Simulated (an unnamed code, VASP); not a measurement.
## GeSe in two plane-wave programs

Aim: how closely do two programs agree when they are given the same cell, functional and k mesh? Of the first pair: The structure shown is the start of the unnamed-code relaxation below; VASP solves that cell, so the two are compared at the walk's first step.

Program: the unnamed code. Level of theory: plane waves, with VASP 6.6.1 beside it; PBE with D3(BJ). Results are calculated unless marked as measured.

## 1. Set-up

The structure is orthorhombic, space group Pnma (No. 62). The conventional cell has a = 10.933 Å, b = 3.856 Å, c = 4.519 Å, α = 90.00°, β = 90.00°, γ = 90.00°. Ge has 3 Se at 2.59 to 2.61 Å nearest. Nearest to Se lie 3 Ge at 2.59 to 2.61 Å. Farther neighbours and most contacts between anions are not listed.

Coordinates:

```cif
data_structure
_symmetry_space_group_name_H-M 'Pnma'
_symmetry_Int_Tables_number 62
_cell_length_a 10.9330
_cell_length_b 3.8565
_cell_length_c 4.5188
_cell_angle_alpha 90.000
_cell_angle_beta 90.000
_cell_angle_gamma 90.000
_cell_volume 190.53
loop_
_atom_site_label
_atom_site_type_symbol
_atom_site_symmetry_multiplicity
_atom_site_Wyckoff_symbol
_atom_site_fract_x
_atom_site_fract_y
_atom_site_fract_z
_atom_site_occupancy
Ge1 Ge 4 c 0.62246 0.75000 0.88323 1
Se1 Se 4 c 0.35431 0.75000 0.50140 1
```

## 2. The unnamed code: relaxation, PBE with D3(BJ)

The unnamed code runs on its PAW soft_1 files.

The two programs are compared at the cell with which this relaxation starts, whose forces are those of its first step.

File input.yaml:

```yaml
crystal:
  lattice:
    - [10.9329529918, 0.0, 0.0]
    - [0.0, 3.8564907528, 0.0]
    - [0.0, 0.0, 4.5188384697]
  atoms:
    - { symbol: Ge, position: [0.1224593219, 0.75, 0.8832342188] }
    - { symbol: Ge, position: [0.6224593219, 0.75, 0.6167657812] }
    - { symbol: Ge, position: [0.3775406781, 0.25, 0.3832342188] }
    - { symbol: Ge, position: [0.8775406781, 0.25, 0.1167657812] }
    - { symbol: Se, position: [0.8543052801, 0.75, 0.5013981788] }
    - { symbol: Se, position: [0.3543052801, 0.75, -0.0013981788] }
    - { symbol: Se, position: [0.6456947199, 0.25, 1.0013981788] }
    - { symbol: Se, position: [0.1456947199, 0.25, 0.4986018212] }
kpoints:
  mp_grid: { grid: [4, 8, 8] }
hamiltonian:
  xc: pbe
  dispersion: d3bj
  pseudopotentials: { kind: paw, paw: { folder: soft_1 } }
scf:
  occupations: { method: gaussian, width: 0.02 }
output:
  forces: true
  stress: true
  eigenvalues: true
relax:
  adjacent_minimum: "off"
  f_tol: 0.001
  max_steps: 60
  cell: { stress_tol: 0.01, fix: [c, angles] }
```

On the command line:

```bash
$ dft run input.yaml --threads 8 --pin off --max-ram 16384MiB --backend cpu --events-out ev --progress --plain --runs-dir out
```

Numbers of over 12 decimals in the logs are rounded to 6 here.

The program printed:

```text
Engine: dft, aarch64-unknown-linux-gnu
Pseudopotentials: kind: paw
Pseudopotential: Ge, paw, valence charge 14, recommended cutoff 420 eV (normal), soft_1/Ge.paw
Pseudopotential: Se, paw, valence charge 16, recommended cutoff 420 eV (normal), soft_1/Se.paw
Functional definition: PBE
  parameter kappa = 0.804
  parameter beta = 0.066725
  exchange = pbe_x(kappa = kappa, mu = beta*pi^2/3)
  correlation = pbe_c(beta = beta)
Crystal: 8 atoms, lattice volume = 190.527 Å³
Basis set: ecut = 420 eV, 3731 PW (Γ), exchange–correlation on 150×54×64 points (8 copies of the dense FFT grid, shifted against one another)
Bands: 72, of which v1, the nominal top of the filled ones, is band 60 counted from 1 (59 counted from 0)
Symmetry: 8 space group operations
Space group: Pnma (ITA 62), of the structure as read, at distance tolerance 5.8e-5 Å
k-points: 75 of 256
Non-local potential: Ge, projectors of the file, l = 0: 2, l = 1: 2, l = 2: 3, l = 3: 1
Non-local potential: Se, projectors of the file, l = 0: 2, l = 1: 2, l = 2: 3, l = 3: 1
PAW form: soft (Blöchl's): semilocal exchange-correlation on the pseudo side does not see the compensation charge
PAW one-centre angular grid: Ge, 590 points (default); XC on 64 Gauss nodes
PAW one-centre angular grid: Se, 590 points (default); XC on 64 Gauss nodes
Initial density: superposition of atomic densities (chi_scale 0.1, normalization cell, long waves kept (reshape's long-wave potential 0.02 eV rms))
Initial wavefunctions: pseudopotential atomic-orbital guess
Functional: x = pbe(κ = 0.804, μ = 0.219515), c = pbe(β = 0.066725)
SCF iter   1: F=—  HF=-39061.942380 eV  |F-HF|=—  |Δ(HF+E_count)|=         —  Δρ=3.62e-2  dr2=3.44e0  ethr=3.10e-3  ⟨swp⟩=6.1  Hψ=17514  notcnv=0
preconditioner: auto → Resta (q_TF=auto, 2.526 Å⁻¹)  ε∞=4.7  [insulator: Δε(μ)=0.598 eV  Ē_g=8.903 eV  σ=0.020 eV  W_gap=1.00  n_scr=56 (ndim 8)  ℏωp=17.0 eV  f_vac=0.000  D(μ)=0.00/eV (n_scr^D=0)  ε∞_Penn≈4.7]
SCF iter   2: F=—  HF=-39061.219493 eV  |F-HF|=—  |Δ(HF+E_count)|=   7.23e-1  Δρ=1.87e-2  dr2=9.45e-1  ethr=2.86e-3  ⟨swp⟩=2.0  Hψ=6701  notcnv=0  defer=424
SCF iter   3: F=—  HF=-39060.984662 eV  |F-HF|=—  |Δ(HF+E_count)|=   2.35e-1  Δρ=3.62e-3  dr2=3.35e-2  ethr=7.88e-4  ⟨swp⟩=3.5  Hψ=8566  notcnv=0  defer=424
SCF iter   4: F=—  HF=-39060.962585 eV  |F-HF|=—  |Δ(HF+E_count)|=   2.21e-2  Δρ=1.62e-3  dr2=5.15e-3  ethr=2.79e-5  ⟨swp⟩=3.0  Hψ=9233  notcnv=0  defer=424
SCF iter   5: F=—  HF=-39060.964884 eV  |F-HF|=—  |Δ(HF+E_count)|=   2.30e-3  Δρ=3.04e-4  dr2=2.37e-4  ethr=4.29e-6  ⟨swp⟩=3.0  Hψ=8452  notcnv=0  defer=424
SCF iter   6: F=—  HF=-39060.965010 eV  |F-HF|=—  |Δ(HF+E_count)|=   1.26e-4  Δρ=1.18e-4  dr2=2.56e-5  ethr=1.98e-7  ⟨swp⟩=2.0  Hψ=9476  notcnv=0  defer=424
SCF iter   7: F=—  HF=-39060.965063 eV  |F-HF|=—  |Δ(HF+E_count)|=   5.31e-5  Δρ=3.63e-5  dr2=2.91e-6  ethr=2.14e-8  ⟨swp⟩=2.0  Hψ=9896  notcnv=0  defer=424
SCF iter   8: F=—  HF=-39060.965066 eV  |F-HF|=—  |Δ(HF+E_count)|=   2.13e-6  Δρ=1.08e-5  dr2=1.92e-7  ethr=2.42e-9  ⟨swp⟩=2.0  Hψ=9476  notcnv=0  defer=424
SCF iter   9: F=-39060.965066 eV  HF=-39060.965066 eV  |F-HF|=7.87e-9  |Δ(HF+E_count)|=   3.28e-7  Δρ=1.83e-6  dr2=6.30e-9  ethr=8.33e-11  ⟨swp⟩=10.0  Hψ=22095  notcnv=0
[...]
SCF 8 converged in 5 iterations: F = -39060.969798 eV  dr2 = 2.52e-12
relax step   8: F+E_penalty+E_count = -39060.96979806 eV  Δ(F+E_penalty+E_count) = +1.666e-4 eV  max|allowed force component| = 1.349e-4 eV/Å  Δτ_max = 0.0000 Å  P = -0.182 GPa  Ω = 189.176 Å³  fix = [c, alpha, beta, gamma]  reactions: c -0.545 GPa  stress off target by 1.98e-3 GPa on what of the cell is left free  SCF on the basis re-selected at this cell (its energy is not comparable with the rows above)  (5 SCF iters)
basis re-selected at this cell: Δ(F+E_penalty+E_count) = +1.666e-4 eV, ΔP = +0.000 GPa vs the last step (what re-selecting the basis moved, of the pressure what is left beyond the Pulay correction that the steps carried, after the strain that the cell walked since its last selection, with what the two solves' SCF thresholds leave and, on support functions, any second-order correction that the steps lacked; it is no m [...]
dispersion: the relaxed geometry stands within reach of a switch of an atom's C6, across which e_disp changes (each atom's share, over what another start of this relaxation can change, by strains that relax.cell.fix and crystal.periodic leave, which move a neighbour at the mean distance by 0.05 Å at the most, and each atom moved with its periodic images by 0.025 Å at the most, and none along a coordinate that relax.constraints holds: site 0 (Ge), some 0.03 eV, crossed with nearer neighbours; site 1 (Ge), some 0.03 eV, crossed with nearer neighbours; site 2 (Ge), some 0.03 eV, crossed with nearer neighbours; [rest of the remark cut]
SCF converged after 5 iterations
Free energy (F): -39060.969798 eV
Harris-Foulkes:  -39060.969798 eV  (|F-HF|=0.00e0)
Internal energy: -39060.969798 eV  (E = F + TS)
E sigma→0 (E₀):  -39060.969798 eV
Fermi energy:    8.367125 eV
--- Per-component energies (eV) ---
  E_band       = -2149.473299
  E_kinetic    = 805.360483
  E_local      = -19027.081627  (includes V_loc(G=0)·N_el)
  E_nonlocal   = -566.239210
  E_hartree    = 9567.171755
  E_xc         = -627.829443
  E_vxc        = -621.529936  (∫ρ·V_xc dr)
  E_paw        = -16548.741921  (= ΣΔE_a)
  E_vpaw       = -1874.325215  (= ΣTr[D̂ρ^β])
  E_aug_tail   = -0.001444  (compensation charges beyond the density's cutoff)
  E_ewald      = -12660.751537
  E_disp       = -2.856854  (pairwise vdW)
  E_smearing   = -0.000000  (= −TS)
  E_closure    = -0.000000  (closes the sum)
  Σ components = -39060.969798   (vs F -39060.969798, Δ=0.00e0)
--- Forces (eV/Å), atoms counted from 1 ---
  atom   1  Ge     0.00008801     0.00000000    -0.00003427
  atom   2  Ge     0.00008801    -0.00000000     0.00003427
  atom   3  Ge    -0.00008801     0.00000000    -0.00003427
  atom   4  Ge    -0.00008801    -0.00000000     0.00003427
  atom   5  Se    -0.00013486     0.00000000     0.00012720
  atom   6  Se    -0.00013486    -0.00000000    -0.00012720
  atom   7  Se     0.00013486     0.00000000     0.00012720
  atom   8  Se     0.00013486    -0.00000000    -0.00012720
  max |Σ_I F_I| component: 1.08e-19 eV/Å
--- Stress (GPa, compression-positive) ---
       -0.001982       0.000000      -0.000000
        0.000000      -0.000569      -0.000000
       -0.000000      -0.000000      -0.544517
  P = ⅓ Tr σ = -0.1824 GPa (-1.824 kbar)
--- Band table (eV; the first three rows and the last of 75) ---
  k-point 0: bands = [... 56 lower, 6.7185, 7.0565, 7.0915, 7.8714, 8.8238, 10.6172, 10.6555, 10.7040, ... 8 higher]
  k-point 1: bands = [... 56 lower, 6.7105, 6.8349, 7.2776, 7.8429, 8.8470, 10.2430, 10.6794, 10.7686, ... 8 higher]
  k-point 2: bands = [... 56 lower, 6.6528, 6.9374, 7.6486, 7.7906, 9.1066, 9.4788, 10.1090, 10.5484, ... 8 higher]
  k-point 74: bands = [... 56 lower, 6.5926, 6.5926, 6.5926, 6.5926, 10.5677, 10.5677, 10.5677, 10.5677, ... 8 higher]
--- Relaxed structure (7 steps of the walk, 6 accepted, 1 SCFs on fresh bases) ---
  F+E_penalty+E_count = -39060.96979806 eV   max|allowed force component| = 1.349e-4 eV/Å   (the final SCF, on the basis selected at the relaxed cell)
  cell:  # Å, volume = 189.1759 Å³
    - [10.908338, 0.0, 0.0]
    - [0.0, 3.837784, 0.0]
    - [0.0, 0.0, 4.5188384697]
  atoms:
    - { symbol: Ge, position: [0.121815, 0.750000, 0.880612] }
    - { symbol: Ge, position: [0.621815, 0.750000, 0.619388] }
    - { symbol: Ge, position: [0.378185, 0.250000, 0.380612] }
    - { symbol: Ge, position: [0.878185, 0.250000, 0.119388] }
    - { symbol: Se, position: [0.854022, 0.750000, 0.500799] }
    - { symbol: Se, position: [0.354022, 0.750000, -0.000798533] }
    - { symbol: Se, position: [0.645978, 0.250000, 1.000799] }
    - { symbol: Se, position: [0.145978, 0.250000, 0.499201] }
```

It took 2.3 min on 8 threads of Arm Neoverse N1, shared host; peak memory 1.4 GiB.

Reading the cycles: dr2 is the Hartree energy of the density residual (eV), the measure of convergence; HF is the Harris–Foulkes estimate of the energy, which meets the free energy F at convergence.

## 3. VASP: single point, PBE with D3(BJ), start cell, pair 1

The same cell, functional, mesh and smearing now go to VASP, with its own data sets.

Lines of VASP's logs that name or quote its potential files are left out.

File INCAR:

```
SYSTEM = GeSe
PREC = Accurate
ENCUT = 410
EDIFF = 1E-06
NELM = 120
ISMEAR = 0
SIGMA = 0.02
LREAL = .FALSE.
ALGO = Normal
GGA = PE
IVDW = 12
NBANDS = 49
LORBIT = 11
LWAVE = .FALSE.
LCHARG = .FALSE.
ISIF = 2
LASPH = .TRUE.
GGA_COMPAT = .FALSE.
EFERMI = MIDGAP
KPAR = 2
```

File POSCAR:

```
GeSe
1.0
   10.9329530000      0.0000000000      0.0000000000
    0.0000000000      3.8564910000      0.0000000000
    0.0000000000      0.0000000000      4.5188380000
Ge Se
4 4
Direct
    0.1224593209      0.7499999352      0.8832343625
    0.6224593667      0.7499999352      0.6167658588
    0.3775406333      0.2500000648      0.3832343625
    0.8775406791      0.2500000648      0.1167658588
    0.8543052367      0.7499999352      0.5013981470
    0.3543052824      0.7499999352      0.9986018530
    0.6456947176      0.2500000648      0.0013983683
    0.1456947633      0.2500000648      0.4986018530
```

File KPOINTS:

```
Automatic mesh
0
Gamma
4 8 8
0 0 0
```

Potentials, in the order of the species: Ge_d and Se (PBE family, release 64).

On the command line:

```bash
$ mpirun -np 2 vasp_std
```

The program printed:

```text
[banner, memory and clock lines left out]
running    2 mpi-ranks, on    1 nodes
 distrk:  each k-point on    1 cores,    2 groups
 distr:  one band on    1 cores,    1 groups

 POSCAR found type information on POSCAR GeSe
 POSCAR found :  2 types and       8 ions
 LDA part: xc-table for (Slater+PW92), standard interpolation
 POSCAR, INCAR and KPOINTS ok, starting setup
 FFT: planning ... GRIDC
 FFT: planning ... GRID_SOFT
 FFT: planning ... GRID
 WAVECAR not read
 entering main loop
       N       E                     dE             d eps       ncg     rms          rms(c)
DAV:   1     0.828420603311E+03    0.82842E+03   -0.32104E+04  9227   0.302E+03
DAV:   2     0.126424801646E+03   -0.70200E+03   -0.67295E+03  7358   0.852E+02
DAV:   3    -0.227791931438E+02   -0.14920E+03   -0.14288E+03  8653   0.208E+02
DAV:   4    -0.339005659923E+02   -0.11121E+02   -0.10972E+02  8832   0.645E+01
DAV:   5    -0.342304607626E+02   -0.32989E+00   -0.32910E+00  8473   0.116E+01    0.652E+00
DAV:   6    -0.338662484227E+02    0.36421E+00   -0.71394E-01 10344   0.454E+00    0.406E+00
DAV:   7    -0.338588320916E+02    0.74163E-02   -0.28640E-01  9231   0.192E+00    0.119E+00
DAV:   8    -0.338571217908E+02    0.17103E-02   -0.28396E-02  9901   0.130E+00    0.218E-01
DAV:   9    -0.338575254251E+02   -0.40363E-03   -0.41477E-03  8763   0.491E-01    0.811E-02
DAV:  10    -0.338575999543E+02   -0.74529E-04   -0.40628E-04  8585   0.979E-02    0.332E-02
DAV:  11    -0.338576336432E+02   -0.33689E-04   -0.63393E-05  9617   0.584E-02    0.127E-02
DAV:  12    -0.338576296970E+02    0.39462E-05   -0.12001E-05  7560   0.187E-02    0.328E-03
DAV:  13    -0.338576302488E+02   -0.55181E-06   -0.25401E-06  6182   0.887E-03
   1 F= -.36704576E+02 E0= -.36704576E+02  d E =0.000000E+00
```

Parts of OUTCAR (step 3):

```text
ion  position               nearest neighbor table
   1  0.122  0.750  0.883-   6 2.59   8 2.61   8 2.61
   2  0.622  0.750  0.617-   5 2.59   7 2.61   7 2.61
   3  0.378  0.250  0.383-   8 2.59   6 2.61   6 2.61
   4  0.878  0.250  0.117-   7 2.59   5 2.61   5 2.61
   5  0.854  0.750  0.501-   2 2.59   4 2.61   4 2.61
   6  0.354  0.750  0.999-   1 2.59   3 2.61   3 2.61
   7  0.646  0.250  0.001-   4 2.59   2 2.61   2 2.61
   8  0.146  0.250  0.499-   3 2.59   1 2.61   1 2.61

  LATTYP: Found a simple orthorhombic cell.
 ALAT       =     3.8564910000
 B/A-ratio  =     1.1717486181
 C/A-ratio  =     2.8349484026

 Subroutine GETGRP returns: Found  8 space group operations
 (whereof  2 operations were pure point group operations)

The static configuration has the point symmetry S_2 .
 The point group associated with its full space group is D_2h.

 Found     75 irreducible k-points:

   k-points           NKPTS =     75   k-points in BZ     NKDIM =     75   number of bands    NBANDS=     49

   dimension x,y,z NGX =    72 NGY =   28 NGZ =   30
   dimension x,y,z NGXF=   144 NGYF=   56 NGZF=   60

   ENCUT  =  410.0 eV  30.13 Ry    5.49 a.u.  18.05  6.37  7.46*2*pi/ulx,y,z

   NELECT =      80.0000    total number of electrons

 k-points in reciprocal lattice and weights: Automatic mesh
   0.00000000  0.00000000  0.00000000       0.004
   0.25000000  0.00000000  0.00000000       0.008
   0.50000000  0.00000000  0.00000000       0.004
   0.00000000  0.12500000  0.00000000       0.008
   0.25000000  0.12500000  0.00000000       0.016
   0.50000000  0.12500000  0.00000000       0.008
   0.00000000  0.25000000  0.00000000       0.008
   0.25000000  0.25000000  0.00000000       0.016
   0.50000000  0.25000000  0.00000000       0.008
[...]
0.25000000  0.50000000  0.50000000       0.008
   0.50000000  0.50000000  0.50000000       0.004

 average (electrostatic) potential at core
       1 -75.2307       2 -75.2307       3 -75.2307       4 -75.2307       5 -54.2477
       6 -54.2477       7 -54.2477       8 -54.2477

 E-fermi :   4.3742

 k-point     1 :       0.0000    0.0000    0.0000
  band No.  band energies     occupation
    ...
     36       2.1735      2.00000
     37       2.7501      2.00000
     38       3.0422      2.00000
     39       3.1112      2.00000
     40       3.8572      2.00000
     41       4.8264      0.00000
     42       6.6249      0.00000
     43       6.7125      0.00000
     44       6.7307      0.00000
     45       7.0037      0.00000
    ...

 k-point     2 :       0.2500    0.0000    0.0000
  band No.  band energies     occupation
    ...
     36       2.2111      2.00000
     37       2.4980      2.00000
     38       2.6707      2.00000
     39       3.2534      2.00000
     40       3.7854      2.00000
     41       5.5159      0.00000
     42       6.4541      0.00000
     43       6.5744      0.00000
     44       6.7777      0.00000
     45       7.1800      0.00000
    ...

 k-point     3 :       0.5000    0.0000    0.0000
  band No.  band energies     occupation
    ...
     36       1.9865      2.00000
     37       2.4627      2.00000
     38       2.4627      2.00000
     39       3.5506      2.00000
     40       3.5506      2.00000
     41       6.3761      0.00000
     42       6.3761      0.00000
     43       6.4734      0.00000
     44       6.4734      0.00000
     45       7.4493      0.00000
    ...

 Edisp (eV)   -2.84695

  Total      -0.74635    -1.12102    -1.78093     0.00000     0.00000     0.00000
  in kB      -6.27623    -9.42691   -14.97621     0.00000     0.00000     0.00000
  external pressure =      -10.23 kB  Pullay stress =        0.00 kB

  energy-cutoff  :      410.00
  volume of cell :      190.53
      direct lattice vectors                 reciprocal lattice vectors
    10.932953000  0.000000000  0.000000000     0.091466596  0.000000000  0.000000000
     0.000000000  3.856491000  0.000000000     0.000000000  0.259303081  0.000000000
     0.000000000  0.000000000  4.518838000     0.000000000  0.000000000  0.221295829

 POSITION                                       TOTAL-FORCE (eV/Angst)
 -----------------------------------------------------------------------------------
      1.33884      2.89237      3.99119         0.013400      0.000000     -0.058762
      6.80532      2.89237      2.78706         0.013400      0.000000      0.058762
      4.12763      0.96412      1.73177        -0.013400     -0.000000     -0.058762
      9.59411      0.96412      0.52765        -0.013400     -0.000000      0.058762
      9.34008      2.89237      2.26574        -0.003432     -0.000000     -0.057666
      3.87360      2.89237      4.51252        -0.003432      0.000000      0.057666
      7.05935      0.96412      0.00632         0.003432     -0.000000     -0.057666
      1.59287      0.96412      2.25310         0.003432     -0.000000      0.057666
 -----------------------------------------------------------------------------------
    total drift:                               -0.000497     -0.000921      0.000309

  FREE ENERGIE OF THE ION-ELECTRON SYSTEM (eV)
  ---------------------------------------------------
  free  energy   TOTEN  =       -36.7045763871 eV

  energy  without entropy=      -36.7045763871  energy(sigma->0) =      -36.70457639

 total charge
# of ion       s       p       d       tot
------------------------------------------
    1        1.313   0.788  10.019  12.121
    2        1.313   0.788  10.019  12.121
    3        1.313   0.788  10.019  12.121
    4        1.313   0.788  10.019  12.121
    5        1.475   2.304   0.032   3.811
    6        1.475   2.304   0.032   3.811
    7        1.475   2.304   0.032   3.811
    8        1.475   2.304   0.032   3.811
--------------------------------------------------
tot         11.154  12.371  40.202  63.727

[... 3 further parts left out ...]
```

The run ends at a pressure of -1.02 GPa, with forces up to 0.060 eV/Å.

## 4. Comparison

Known differences besides the potentials themselves: the data sets hold 120 valence electrons in the unnamed code (on its PAW soft_1 files) and 80 in VASP; the cutoff is 420 eV in the unnamed code and 410 eV in VASP. Total energies have different zeros and are not compared.

Forces (eV/Å; atoms numbered as in POSCAR):

```csv
atom,"unnamed code x, y, z","VASP x, y, z"
Ge1,"0.027, 0.000, -0.070","0.013, 0.000, -0.059"
Ge2,"0.027, 0.000, 0.070","0.013, 0.000, 0.059"
Ge3,"-0.027, 0.000, -0.070","-0.013, 0.000, -0.059"
Ge4,"-0.027, 0.000, 0.070","-0.013, 0.000, 0.059"
Se5,"-0.011, 0.000, -0.068","-0.003, 0.000, -0.058"
Se6,"-0.011, 0.000, 0.068","-0.003, 0.000, 0.058"
Se7,"0.011, 0.000, -0.068","0.003, 0.000, -0.058"
Se8,"0.011, 0.000, 0.068","0.003, 0.000, 0.058"
```

The forces differ by 8.9 meV/Å r.m.s., which is 26.2 % of the r.m.s. force of 0.034 eV/Å (both taken over all components).

## 5. The unnamed code: relaxation, PBE with D3(BJ)

This run makes the geometry at which the two programs are then compared. The cell compared in this pair holds 189.18 Å³, against 190.53 Å³ for the pair before.

The structure compared here is the end of the unnamed-code relaxation.

This is the run of step 2 again, met here at its other cell.

(Part 1 of 2 ends here.)

[Lines on the potential files, build, host, timing and source positions are cut from VASP's logs without a mark.]

[Logs are printed without paths, hosts, clocks, repeated set-up lines and the standing remarks that a program may print on its own settings, such as how far it seeks lower states.]

[Hosts, paths, dates, database ids (printed as entryN), source tags and the programs' standing remarks are cut or masked in the printed files.]

[VASP runs that did not converge can be left out without a line of their own.]
